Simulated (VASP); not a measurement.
# ZrO2: O into a neighbouring O vacancy, part 7 of 7

How hard is this move in ZrO2: O into a neighbouring O vacancy? Both ends are relaxed first, then a band of images between them. The start is a computed cell from the Materials Project.

VASP 6.6.1; PBEsol; plane waves and PAW (Zr_sv, O).

So far. Step 3 (Relax the start): The run ended after 29 ionic steps, 3.542 eV below its first step, once the forces on the free atoms met EDIFFG = -0.05. Step 4 (Relax the end): The run ended after 28 ionic steps, 3.775 eV below its first step, once the forces on the free atoms met EDIFFG = -0.05.

## Step 5: Nudged elastic band (continued)

Parts of OUTCAR (step 5):

```text
NELECT = 280

 ion  position               nearest neighbor table
   1  0.002  0.003  1.000-  23 2.12  24 2.16  20 2.17  17 2.17  21 2.22  26 2.23  30 2.36  27 2.36
                             2 3.49   7 3.53   4 3.53   8 3.57   5 3.57   6 3.58  10 3.58   9 3.58
   2  0.003  0.004  0.324-  22 2.07  18 2.09  15 2.09  21 2.11  24 2.15  31 2.42  28 2.43  25 2.74
                             1 3.49   4 3.50   7 3.50   8 3.55   5 3.55  11 3.59  11 3.59   3 3.62
   3  0.004  0.004  0.660-  26 2.13  29 2.13  32 2.13  19 2.17  16 2.17  22 2.27  23 2.59  25 2.60
                             8 3.56   5 3.56   9 3.57   6 3.57  12 3.58  12 3.58   6 3.60   9 3.60
   4  1.000  0.496  0.000-  23 2.13  29 2.15  24 2.16  20 2.19  14 2.20  18 2.24  33 2.32  27 2.35
                             2 3.50   1 3.53   7 3.56  12 3.56  10 3.57   5 3.59   6 3.59  11 3.60
   5  0.983  0.510  0.335-  25 1.95  34 2.10  27 2.10  28 2.11  21 2.15  18 2.15  19 2.16   8 3.39
                            11 3.45  12 3.54   2 3.55   3 3.56   6 3.57   1 3.57   4 3.59   2 3.62
   6  0.004  0.499  0.664-  35 2.15  13 2.17  20 2.17  26 2.21  29 2.21  19 2.25  28 2.26  22 2.27
                            11 3.54  10 3.54   9 3.55   3 3.57  12 3.57   5 3.57   1 3.58   4 3.59
   7  0.496  0.000  0.000-  23 2.13  32 2.15  24 2.16  17 2.19  14 2.20  15 2.24  33 2.32  30 2.36
                             2 3.50   1 3.53   4 3.56  12 3.56  10 3.57   9 3.59   8 3.59  10 3.60
   8  0.510  0.984  0.335-  25 1.95  34 2.10  30 2.10  31 2.11  21 2.15  15 2.15  16 2.16   5 3.39
                            11 3.45  12 3.54   2 3.55   3 3.56   9 3.57   1 3.57   7 3.59   2 3.62
   9  0.499  0.004  0.664-  35 2.15  13 2.17  17 2.17  26 2.20  32 2.21  16 2.25  31 2.26  22 2.27
                            11 3.54  10 3.54   6 3.55   3 3.57   8 3.57  12 3.57   1 3.58   7 3.59
  10  0.505  0.505  0.991-  30 2.09  27 2.09  33 2.14  17 2.20  20 2.20  14 2.21  35 2.22  12 3.50
                             9 3.54   6 3.54   7 3.57   4 3.57   1 3.58   1 3.58   4 3.60   7 3.60
  11  0.503  0.503  0.338-  28 2.07  31 2.07  34 2.08  33 2.10  13 2.25  18 2.25  15 2.25   5 3.45
                             8 3.45  12 3.53   9 3.54   6 3.54   2 3.59   2 3.59   4 3.60   7 3.60
  12  0.498  0.498  0.670-  13 2.11  14 2.12  16 2.17  19 2.17  35 2.23  34 2.27  29 2.32  32 2.32
                            10 3.50  11 3.53   8 3.54   5 3.54   7 3.56   4 3.56   6 3.57   9 3.57
  13  0.374  0.375  0.594-  12 2.11   6 2.17   9 2.17  11 2.25
[...]
34  0.625  0.626  0.411-  11 2.08   5 2.10   8 2.10  12 2.27
  35  0.636  0.637  0.738-   9 2.15   6 2.15  10 2.22  12 2.23

  tangential force (eV/A)        -0.753811
  left and right image   0.850670  0.851649 A

  tangential force (eV/A)        -0.752719
  left and right image   0.851747  0.852610 A

 E-fermi :   7.0890

 k-point     1 :       0.0000    0.0000    0.0000
  band No.  band energies     occupation
    ...
    136       6.2855      2.00000
    137       6.2914      2.00000
    138       6.4160      2.00000
    139       6.4249      2.00000
    140       6.7703      2.00000
    141      10.5112      0.00000
    142      10.6402      0.00000
    143      10.8039      0.00000
    144      10.8595      0.00000
    145      10.8992      0.00000
    ...

 POSITION                                       TOTAL-FORCE (eV/Angst)
 -----------------------------------------------------------------------------------
      7.61593      7.61295      0.07408         0.022770      0.022647      0.027667
      2.48720      2.48311      0.08747         0.018438      0.019813      0.081443
      5.12174      5.11716      0.00222        -0.089023     -0.088339      0.131443
      2.53145      5.08696      7.62477         0.000727     -0.026025      0.030990
      5.13558      7.53289      7.60675        -0.018922      0.012972     -0.009204
      7.55112      5.07554      2.60533         0.002149     -0.004554      0.017497
      0.02426      2.52869      2.55796        -0.025343      0.000931      0.028017
      7.53685      5.13097      7.60664         0.010267     -0.014916     -0.009581
      5.07907      7.54793      2.60537        -0.004644     -0.000449      0.018632
     10.02214     10.01787      5.24129         0.004005      0.008720      0.019795
      5.15176      5.14824      5.16768        -0.007939     -0.013484      0.051710
      7.61948      7.61533      5.08655         0.012725      0.011002      0.032035
      6.39391      6.39091      3.91954         0.041420      0.044054      0.043366
      8.82915      8.82346      3.92266        -0.036220     -0.036923      0.033608
      6.37105      3.79997      6.29450        -0.039660     -0.001982     -0.013630
      8.84027      6.35733      6.24117        -0.041857      0.079216      0.017045
     11.41087      8.80640      6.31779         0.043198     -0.051988     -0.007503
      3.80370      6.36619      6.29527        -0.004402     -0.039866     -0.013558
      6.36060      8.83541      6.24080         0.078880     -0.041746      0.016077
      8.81179     11.40867      6.31742        -0.050099      0.044205     -0.008029
      6.34854      6.34388      9.00688         0.005128      0.005375      0.026523
      8.81074      8.80413      9.20712        -0.079046     -0.081357     -0.093058
     11.48520     11.48307      8.90938         0.132046      0.131228     -0.013829
      1.26199      1.25911      1.41144         0.024912      0.024991      0.053140
[...]
-----------------------------------------------------------------------------------
    total drift:                                0.002306      0.015500      0.004634

  FREE ENERGIE OF THE ION-ELECTRON SYSTEM (eV)
  ---------------------------------------------------
  free  energy   TOTEN  =      -368.9993867153 eV

  energy  without entropy=     -368.9993867153  energy(sigma->0) =     -368.99938672

  tangential force (eV/A)        -0.743004
  left and right image   0.877506  0.877143 A

[... 6 parts as in an earlier step ...]

[... 7 further parts left out ...]
```

The path, image by image:

```csv
image,path (A),energy (eV),"O25: x, y, z (Å)"
0,0.000,0.0000,"3.859, 3.859, 1.487"
1,0.878,0.3309,"3.840, 3.836, 1.912"
2,1.755,0.7615,"3.802, 3.800, 2.529"
3,2.632,0.3299,"3.764, 3.763, 3.147"
4,3.509,-0.0001,"3.745, 3.741, 3.571"
```

Numbers from this step:

- electronic cycles: 204
- path length (all atoms, rigid shifts included): 3.509 Å
- barrier: 0.7615 eV
- barrier in the reverse direction: 0.7616 eV
- barrier from a spline through the images: 0.7614 eV
- reaction energy: -1.47e-4 eV

What the program prints for this run, and its count of cycles, belong to image 1; the force that counts for the threshold is the band's, across the path.

## Step 6: What came out

```json
{
  "hop": "O into a neighbouring O vacancy",
  "barrier": "0.761 eV",
  "barrier in the reverse direction": "0.762 eV",
  "barrier from a spline through the images": "0.761 eV",
  "reaction energy": "-1.5e-4 eV",
  "path length (all atoms, rigid shifts included)": "3.51 Å"
}
```

The barrier is 0.76 eV forwards and 0.76 eV backwards. With an attempt frequency of 10¹³ per second, taken as a typical value, this barrier gives about 10^0 hops a second at 300 K. Both ends are alike and an image sits at the midpoint, which is the saddle if the path is symmetric. The band met its force threshold after 21 steps. Cell and mesh are small and were not tested. The band started on a straight line, so other routes may lie lower.

Wall times in the study that this comes from, which may hold more runs than are used here (VASP, PBEsol), all on 6 MPI ranks of Intel Xeon Platinum 8259CL at 2.50GHz (Skylake/Cascade Lake), shared host:

| run | formula | atoms | charge | k-mesh | cutoff | runs | wall time |
| --- | --- | --- | --- | --- | --- | --- | --- |
| cell relaxation | ZrO2 | 3 | 0 | 6×6×6 | 520 eV | 1 | 21 s |
| relaxation of atoms | Zr12O23 | 35 | +2 | 2×2×2 | 400 eV | 2 | 37 to 43 min each |
| nudged elastic band | Zr12O23 | 35 | +2 | 2×2×2 | 400 eV | 1 | 49 min |

[Lines on the potential files, build, host, timing and source positions are cut from VASP's logs without a mark.]

[Logs are printed without paths, hosts, clocks, repeated set-up lines and the standing remarks that a program may print on its own settings, such as how far it seeks lower states.]

[Hosts, paths, dates, database ids (printed as entryN), source tags and the programs' standing remarks are cut or masked in the printed files.]

[Runs that stopped without an error message from VASP are left out.]
